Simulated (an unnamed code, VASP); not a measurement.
# CdTe in two plane-wave programs

One calculation is typed for both programs; each brings its own data sets. How far apart do they land? The cell is taken from a series of runs on this material, whose earlier steps may have relaxed, scaled, displaced or heated it; both programs get it as it stands.

Program: the unnamed code. Level of theory: plane waves, with VASP 6.6.1 beside it; PBE with D3(BJ). Results are calculated unless marked as measured.

### 1. Set-up

Symmetry: F-43m, No. 216, cubic system. Conventional cell: a = 6.517 Å, b = 6.517 Å, c = 6.517 Å, α = 90.00°, β = 90.00°, γ = 90.00°. Nearest to Cd lie 4 Te at 2.82 Å. Nearest to Te lie 4 Cd at 2.82 Å. Farther neighbours and most contacts between anions are not listed.

### 2. VASP: relaxation of cell and atoms, PBE with D3(BJ)

The relaxed volume is the usual yardstick between codes: in a stiff, nearly cubic crystal its relative difference is about their pressure difference at one cell divided by the bulk modulus.

Lines of VASP's logs that name or quote its potential files are left out.

Contents of INCAR:

```
SYSTEM = CdTe
  ALGO = Normal
  EDIFF = 1E-6
  EDIFFG = -0.001
  ENCUT = 600
  GGA = PE
  IBRION = 2
  ISIF = 3
  ISMEAR = 0
  IVDW = 12
  LASPH = .TRUE.
  LCHARG = .FALSE.
  LREAL = .FALSE.
  LWAVE = .FALSE.
  NELM = 60
  NSW = 80
  PREC = Accurate
  SIGMA = 0.01
```

Contents of POSCAR:

```
CdTe
1.0
    0.0000000000      3.2586053567      3.2586053567
    3.2586053567      0.0000000000      3.2586053567
    3.2586053567      3.2586053567      0.0000000000
Cd Te
1 1
Direct
    0.0000000000      0.0000000000      0.0000000000
    0.2500000000      0.2500000000      0.2500000000
```

Contents of KPOINTS:

```
k-points
0
G
  8 8 8
  0 0 0
```

Potentials, in the order of the species: Cd and Te (PBE family, release 64).

Started as:

```console
$ mpirun -np 1 vasp_std > vasp.out
```

Numbers of over 12 decimals in the logs are rounded to 6 here.

Log:

```text
[banner, memory and clock lines left out]
POSCAR found type information on POSCAR CdTe
 POSCAR found :  2 types and       2 ions
 LDA part: xc-table for (Slater+PW92), standard interpolation
 POSCAR, INCAR and KPOINTS ok, starting setup
 FFT: planning ... GRIDC
 FFT: planning ... GRID_SOFT
 FFT: planning ... GRID
 WAVECAR not read
 entering main loop
N       E                     dE             d eps       ncg     rms          rms(c)
DAV:   1     0.115174904682E+03    0.11517E+03   -0.92402E+03   754   0.136E+03
DAV:   2    -0.367392797603E+00   -0.11554E+03   -0.11146E+03   839   0.296E+02
DAV:   3    -0.497801546975E+01   -0.46106E+01   -0.45991E+01   919   0.620E+01
DAV:   4    -0.502174996175E+01   -0.43734E-01   -0.43730E-01  1033   0.536E+00
DAV:   5    -0.502192512176E+01   -0.17516E-03   -0.17516E-03   929   0.301E-01    0.542E+00
DAV:   6    -0.480548180812E+01    0.21644E+00   -0.46112E-01   854   0.893E+00    0.445E+00
DAV:   7    -0.479047973715E+01    0.15002E-01   -0.11890E-01   874   0.254E+00    0.173E+00
DAV:   8    -0.479123915235E+01   -0.75942E-03   -0.10423E-02   779   0.142E+00    0.505E-01
DAV:   9    -0.479157611123E+01   -0.33696E-03   -0.96438E-04   874   0.367E-01    0.114E-01
DAV:  10    -0.479164268833E+01   -0.66577E-04   -0.12923E-04   834   0.119E-01    0.541E-02
DAV:  11    -0.479168619352E+01   -0.43505E-04   -0.89785E-05   777   0.684E-02    0.374E-02
DAV:  12    -0.479168484774E+01    0.13458E-05   -0.39388E-06   894   0.186E-02    0.212E-02
DAV:  13    -0.479168464992E+01    0.19783E-06   -0.48225E-07   512   0.412E-03
   1 F= -.54621828E+01 E0= -.54621828E+01  d E =-.546218E+01
[...]
2 F= -.54622118E+01 E0= -.54622118E+01  d E =-.290726E-04
[...]
3 F= -.54622149E+01 E0= -.54622149E+01  d E =-.321556E-04
       N       E                     dE             d eps       ncg     rms          rms(c)
DAV:   1    -0.479309420142E+01    0.20859E-03   -0.26534E-04   834   0.214E-01    0.265E-02
DAV:   2    -0.479308188141E+01    0.12320E-04   -0.31707E-05   804   0.894E-02    0.933E-03
DAV:   3    -0.479308090561E+01    0.97580E-06   -0.30138E-06   609   0.190E-02
   4 F= -.54622144E+01 E0= -.54622144E+01  d E =-.316635E-04
[... lines that VASP prints between these steps are left out, but for these:]
 ZBRENT: interpolating
 reached required accuracy - stopping structural energy minimisation
```

Hardware: 1 MPI rank of an x86-64 processor (model not recorded), shared host.

Parts of OUTCAR (step 2):

```text
 ion  position               nearest neighbor table
   1  0.000  0.000  0.000-   2 2.82   2 2.82   2 2.82   2 2.82
   2  0.250  0.250  0.250-   1 2.82   1 2.82   1 2.82   1 2.82

----------------------------------------------------------------------------------------

  volume of cell :      69.2031

  direct lattice vectors                    reciprocal lattice vectors
     0.000000000  3.258605357  3.258605357    -0.153439875  0.153439875  0.153439875
     3.258605357  0.000000000  3.258605357     0.153439875 -0.153439875  0.153439875
     3.258605357  3.258605357  0.000000000     0.153439875  0.153439875 -0.153439875

 Following reciprocal coordinates:
            Coordinates               Weight
  0.000000  0.000000  0.000000      1.000000
  0.125000  0.000000  0.000000      8.000000
  0.250000  0.000000  0.000000      8.000000
  0.375000  0.000000  0.000000      8.000000
  0.500000  0.000000  0.000000      4.000000
  0.125000  0.125000  0.000000      6.000000
  0.250000  0.125000  0.000000     24.000000
  0.375000  0.125000  0.000000     24.000000
  0.500000  0.125000  0.000000     24.000000
 -0.375000  0.125000  0.000000     24.000000
 -0.250000  0.125000  0.000000     24.000000
 -0.125000  0.125000  0.000000     12.000000
  0.250000  0.250000  0.000000      6.000000
  0.375000  0.250000  0.000000     24.000000
  0.500000  0.250000  0.000000     24.000000
 -0.375000  0.250000  0.000000     24.000000
 -0.250000  0.250000  0.000000     12.000000
  0.375000  0.375000  0.000000      6.000000
[...]
3      -5.9756      2.00000
      4      -5.7956      2.00000
      5      -5.7945      2.00000
      6      -5.4955      2.00000
      7      -1.8594      2.00000
      8       0.7698      2.00000
      9       1.4179      2.00000
     10       4.6650      0.00000
     11       7.1518      0.00000
     12       7.6430      0.00000
     13       8.9338      0.00000

 k-point    11 :      -0.2500    0.1250    0.0000
  band No.  band energies     occupation
      1      -8.6160      2.00000
      2      -5.9967      2.00000
      3      -5.9866      2.00000
      4      -5.8049      2.00000
      5      -5.8038      2.00000
      6      -5.7230      2.00000
      7      -0.9665      2.00000
      8       0.9448      2.00000
      9       1.7214      2.00000
     10       4.7204      0.00000
     11       7.2166      0.00000
     12       7.4503      0.00000
     13       7.8034      0.00000

 k-point    12 :      -0.1250    0.1250    0.0000
  band No.  band energies     occupation
      1      -8.7500      2.00000
      2      -6.0214      2.00000
      3      -6.0094      2.00000
      4      -5.9260      2.00000
      5      -5.8032      2.00000
      6      -5.7910      2.00000
      7       0.1640      2.00000
      8       1.4340      2.00000
      9       1.9997      2.00000
     10       4.4176      0.00000
     11       6.6649      0.00000
     12       7.1139      0.00000
     13       7.6037      0.00000

 k-point    13 :       0.2500    0.2500    0.0000
  band No.  band energies     occupation
      1      -8.6352      2.00000
      2      -5.9705      2.00000
      3      -5.9705      2.00000
      4      -5.8882      2.00000
      5      -5.7820      2.00000
      6      -5.7665      2.00000
      7      -0.4517      2.00000
      8       1.1332      2.00000
      9       1.1332      2.00000
     10       5.0943      0.00000
     11       5.5311      0.00000
     12       8.6201      0.00000
     13       8.6201      0.00000

 [... further k-points ...]

------------------------ aborting loop because EDIFF is reached ----------------------------------------

 Edisp (eV)   -0.66913

 E8    (eV) :    -0.3002

  FORCE on cell =-STRESS in cart. coord.  units (eV):
  Direction    XX          YY          ZZ          XY          YZ          ZX
  --------------------------------------------------------------------------------------
  augment     6.35583     6.35583     6.35583    -0.00001    -0.00001    -0.00001
  -------------------------------------------------------------------------------------
  Total       0.00189     0.00189     0.00189     0.00000     0.00000     0.00000
  in kB       0.04380     0.04380     0.04380     0.00000     0.00000     0.00000
  external pressure =        0.04 kB  Pullay stress =        0.00 kB

 VOLUME and BASIS-vectors are now :
 -----------------------------------------------------------------------------
  energy-cutoff  :      600.00
  volume of cell :       69.32
      direct lattice vectors                 reciprocal lattice vectors
     0.000000000  3.260490214  3.260490214    -0.153351173  0.153351173  0.153351173
     3.260490214 -0.000000000  3.260490214     0.153351173 -0.153351173  0.153351173
     3.260490214  3.260490214  0.000000000     0.153351173  0.153351173 -0.153351173

 POSITION                                       TOTAL-FORCE (eV/Angst)
 -----------------------------------------------------------------------------------
      0.00000      0.00000      0.00000         0.000000      0.000000      0.000000
      1.63025      1.63025      1.63025        -0.000000     -0.000000     -0.000000
 -----------------------------------------------------------------------------------
    total drift:                               -0.000000     -0.000000     -0.000000

  FREE ENERGIE OF THE ION-ELECTRON SYSTEM (eV)
  ---------------------------------------------------
  free  energy   TOTEN  =        -5.4622144301 eV

  energy  without entropy=       -5.4622144301  energy(sigma->0) =       -5.46221443

 reached required accuracy - stopping structural energy minimisation

[... 11 further parts left out ...]
```

### 3. The unnamed code: relaxation of cell and atoms, PBE with D3(BJ)

The unnamed code runs on its default PAW (the set named soft_2) files.

The same cell, functional and mesh now go to the unnamed code, which takes its cutoff from its data sets.

Contents of input.yaml:

```yaml
crystal:
  lattice:
    - [0.0, 3.2586053567, 3.2586053567]
    - [3.2586053567, 0.0, 3.2586053567]
    - [3.2586053567, 3.2586053567, 0.0]
  atoms:
    - { symbol: Cd, position: [0.0, 0.0, 0.0] }
    - { symbol: Te, position: [0.25, 0.25, 0.25] }
kpoints:
  mp_grid: { grid: [8, 8, 8] }
hamiltonian:
  xc: pbe
  dispersion: d3bj
scf:
  occupations: { method: fixed }
output:
  forces: true
  stress: true
  eigenvalues: true
relax:
  adjacent_minimum: "off"
  f_tol: 0.001
  max_steps: 60
  cell: { stress_tol: 0.01 }
```

Started as:

```console
$ dft run input.yaml --threads 4 --pin off --max-ram 7168MiB --backend cpu --events-out ev --progress --plain --runs-dir out
```

Log:

```text
Engine: dft, aarch64-unknown-linux-gnu
Pseudopotentials: kind: paw
Pseudopotential: Cd, paw, valence charge 20, recommended cutoff 420 eV (normal), Cd.paw
Pseudopotential: Te, paw, valence charge 16, recommended cutoff 420 eV (normal), Te.paw
Functional definition: PBE
  parameter kappa = 0.804
  parameter beta = 0.066725
  exchange = pbe_x(kappa = kappa, mu = beta*pi^2/3)
  correlation = pbe_c(beta = beta)
Crystal: 2 atoms, lattice volume = 69.203 Å³
Basis set: ecut = 420 eV, 1363 PW (Γ), exchange–correlation on 64×64×64 points (8 copies of the dense FFT grid, shifted against one another)
Bands: 22, of which v1, the nominal top of the filled ones, is band 18 counted from 1 (17 counted from 0)
Symmetry: 24 space group operations
Space group: F-43m (ITA 216), of the structure as read, at distance tolerance 4.1e-5 Å
k-points: 29 of 512 (time reversal used)
Non-local potential: Cd, projectors of the file, l = 0: 3, l = 1: 2, l = 2: 2, l = 3: 1
Non-local potential: Te, projectors of the file, l = 0: 2, l = 1: 2, l = 2: 2, l = 3: 2
PAW form: soft (Blöchl's): semilocal exchange-correlation on the pseudo side does not see the compensation charge
PAW one-centre angular grid: Cd, 590 points (default); XC on 64 Gauss nodes
PAW one-centre angular grid: Te, 590 points (default); XC on 64 Gauss nodes
Initial density: superposition of atomic densities (neutral atoms: chi_scale 0, normalization atom), corrected by the library's trained network
Initial wavefunctions: pseudopotential atomic-orbital guess
Functional: x = pbe(κ = 0.804, μ = 0.219515), c = pbe(β = 0.066725)
SCF iter   1: F=—  HF=-15235.992342 eV  |F-HF|=—  |Δ(HF+E_count)|=         —  Δρ=1.46e-3  dr2=3.70e-3  ethr=1.77e-3  ⟨swp⟩=4.9  Hψ=2474  notcnv=0  defer=53
preconditioner: auto → none  [insulator: Δε(μ)=0.700 eV  Ē_g=11.348 eV  n_scr=14 (ndim 8)  ℏωp=18.9 eV  f_vac=0.195  ε∞_Penn≈3.8]
SCF iter   2: F=—  HF=-15235.991574 eV  |F-HF|=—  |Δ(HF+E_count)|=   7.68e-4  Δρ=5.54e-4  dr2=2.20e-4  ethr=1.03e-5  ⟨swp⟩=3.0  Hψ=1257  notcnv=0  defer=53
SCF iter   3: F=—  HF=-15235.991628 eV  |F-HF|=—  |Δ(HF+E_count)|=   5.40e-5  Δρ=2.10e-4  dr2=3.24e-5  ethr=6.12e-7  ⟨swp⟩=3.0  Hψ=1223  notcnv=0  defer=53
SCF iter   4: F=—  HF=-15235.991654 eV  |F-HF|=—  |Δ(HF+E_count)|=   2.60e-5  Δρ=8.34e-5  dr2=6.58e-6  ethr=9.00e-8  ⟨swp⟩=2.0  Hψ=925  notcnv=0  defer=44
SCF iter   5: F=—  HF=-15235.991666 eV  |F-HF|=—  |Δ(HF+E_count)|=   1.24e-5  Δρ=2.22e-5  dr2=3.49e-7  ethr=1.83e-8  ⟨swp⟩=2.0  Hψ=910  notcnv=0  defer=50
SCF iter   6: F=-15235.991668 eV  HF=-15235.991668 eV  |F-HF|=2.14e-8  |Δ(HF+E_count)|=   1.40e-6  Δρ=2.65e-6  dr2=4.87e-9  ethr=2.78e-10  ⟨swp⟩=8.5  Hψ=3336  notcnv=0
SCF 1 converged in 6 iterations: F = -15235.991668 eV  dr2 = 4.87e-9
  greatest PAW one-centre occupation: 1.000 electrons in one spin orbital (limit 2), on the Cd atom at site 0 (counted from 0), in its partial waves of l = 0
relax step   1: F+E_penalty+E_count = -15235.99166771 eV  Δ(F+E_penalty+E_count) = +0.000e0 eV  max|allowed force component| = 9.252e-17 eV/Å  Δτ_max = 0.0000 Å  P = -0.012 GPa  Ω = 69.203 Å³  (6 SCF iters, dr2 threshold 1.00e-7 eV, accepted)
[...]
relax step   2: F+E_penalty+E_count = -15235.99167476 eV  Δ(F+E_penalty+E_count) = -7.047e-6 eV  max|allowed force component| = 1.995e-17 eV/Å  Δτ_max = 0.0000 Å  P = +0.005 GPa  Ω = 69.174 Å³  energy of the carried Pulay correction = +6.470e-6 eV  (4 SCF iters, dr2 threshold 3.35e-10 eV, accepted)
[...]
relax step   3: F+E_penalty+E_count = -15235.99167476 eV  Δ(F+E_penalty+E_count) = -1.637e-11 eV  max|allowed force component| = 1.503e-17 eV/Å  Δτ_max = 0.0000 Å  P = +0.005 GPa  Ω = 69.174 Å³  stress off target by 5.06e-3 GPa  SCF on the basis re-selected at this cell (its energy is not comparable with the rows above)  (5 SCF iters)
basis re-selected at this cell: Δ(F+E_penalty+E_count) = -1.637e-11 eV, ΔP = +0.000 GPa vs the last step (what re-selecting the basis moved, of the pressure what is left beyond the Pulay correction that the steps carried, after the strain that the cell walked since its last selection, with what the two solves' SCF thresholds leave and, on support functions, any second-order correction that the steps lacked; it is no  [...]
SCF converged after 5 iterations
Free energy (F): -15235.991675 eV
Harris-Foulkes:  -15235.991675 eV  (|F-HF|=1.09e-11)
Internal energy: -15235.991675 eV  (E = F + TS)
E sigma→0 (E₀):  -15235.991675 eV
Fermi energy:    7.231507 eV
--- Per-component energies (eV) ---
  E_band       = -796.526772
  E_kinetic    = 685.438036
  E_local      = -5454.874454  (includes V_loc(G=0)·N_el)
  E_nonlocal   = -276.773024
  E_hartree    = 2748.006077
  E_xc         = -300.990657
  E_vxc        = -325.722837  (∫ρ·V_xc dr)
  E_paw        = -8745.902382  (= ΣΔE_a)
  E_vpaw       = -920.606459  (= ΣTr[D̂ρ^β])
  E_aug_tail   = -0.000161  (compensation charges beyond the density's cutoff)
  E_ewald      = -3890.224102
  E_disp       = -0.671010  (pairwise vdW)
  E_smearing   = -0.000000  (= −TS)
  E_closure    = 0.000000  (closes the sum)
  Σ components = -15235.991675   (vs F -15235.991675, Δ=0.00e0)
--- Forces (eV/Å), atoms counted from 1 ---
  atom   1  Cd     0.00000000     0.00000000    -0.00000000
  atom   2  Te    -0.00000000     0.00000000     0.00000000
  max |Σ_I F_I| component: 2.54e-17 eV/Å
--- Stress (GPa, compression-positive) ---
        0.005059      -0.000000      -0.000000
       -0.000000       0.005059       0.000000
       -0.000000       0.000000       0.005059
  P = ⅓ Tr σ = 0.0051 GPa (0.051 kbar)
--- Band table (eV; the first three rows and the last of 29) ---
  k-point 0: bands = [... 14 lower, -0.7411, 7.2315, 7.2315, 7.2315, 7.9549, 11.8614, 11.8614, 11.8614]
  k-point 1: bands = [... 14 lower, -0.7419, 6.0231, 7.0992, 7.0992, 8.8370, 11.8316, 12.0680, 12.0680]
  k-point 2: bands = [... 14 lower, -0.7414, 4.5549, 6.8180, 6.8180, 9.1977, 12.4015, 12.4015, 12.5668]
  k-point 28: bands = [... 14 lower, -0.1931, 3.1322, 4.9785, 5.1084, 11.4318, 11.9252, 12.7827, 13.5567]
--- Relaxed structure (2 steps of the walk, 2 accepted, 1 SCFs on fresh bases) ---
  F+E_penalty+E_count = -15235.99167476 eV   max|allowed force component| = 1.503e-17 eV/Å   (the final SCF, on the basis selected at the relaxed cell)
  cell:  # Å, volume = 69.1745 Å³
    - [0, 3.258156, 3.258156]
    - [3.258156, 0, 3.258156]
    - [3.258156, 3.258156, 0]
  atoms:
    - { symbol: Cd, position: [0, 0, 0] }
    - { symbol: Te, position: [0.250000, 0.250000, 0.250000] }
```

It took 3.9 s on 4 threads of Arm Neoverse V1, shared host; peak memory 0.41 GiB.

### 4. Comparison

Known differences besides the potentials themselves: fixed occupations in the unnamed code, narrow Gaussian smearing in VASP; the data sets hold 36 valence electrons in the unnamed code (on its default PAW (the set named soft_2) files) and 18 in VASP; the cutoff is 420 eV in the unnamed code and 600 eV in VASP; the unnamed code adds a Pulay correction to the stress that steers its cell, VASP none. Total energies have different zeros and are not compared.

Both answers:

```csv
quantity,unnamed code,VASP,difference
volume (Å³),69.17,69.32,-0.21 %
"edge a after relaxation, in the typed setting (Å)",4.608,4.611,-0.07 %
```

### 5. Results

- difference in volume (relaxation of cell and atoms, PBE with D3(BJ)): -0.21 %

The difference in volume is -0.21 % (relaxation of cell and atoms, PBE with D3(BJ)), within the 1.2 % picked in this series as the mark of a large difference, as far as the stopping tolerances let one tell. The data sets hold unlike numbers of valence electrons (36 in the unnamed code and 18 in VASP), so part of the differences may come from the potentials. How closely two codes agree says nothing of how well the functional describes the real material.

[Lines on the potential files, build, host, timing and source positions are cut from VASP's logs without a mark.]

[Logs are printed without paths, hosts, clocks, repeated set-up lines and the standing remarks that a program may print on its own settings, such as how far it seeks lower states.]

[Hosts, paths, dates, database ids (printed as entryN), source tags and the programs' standing remarks are cut or masked in the printed files.]

[VASP runs that did not converge can be left out without a line of their own.]
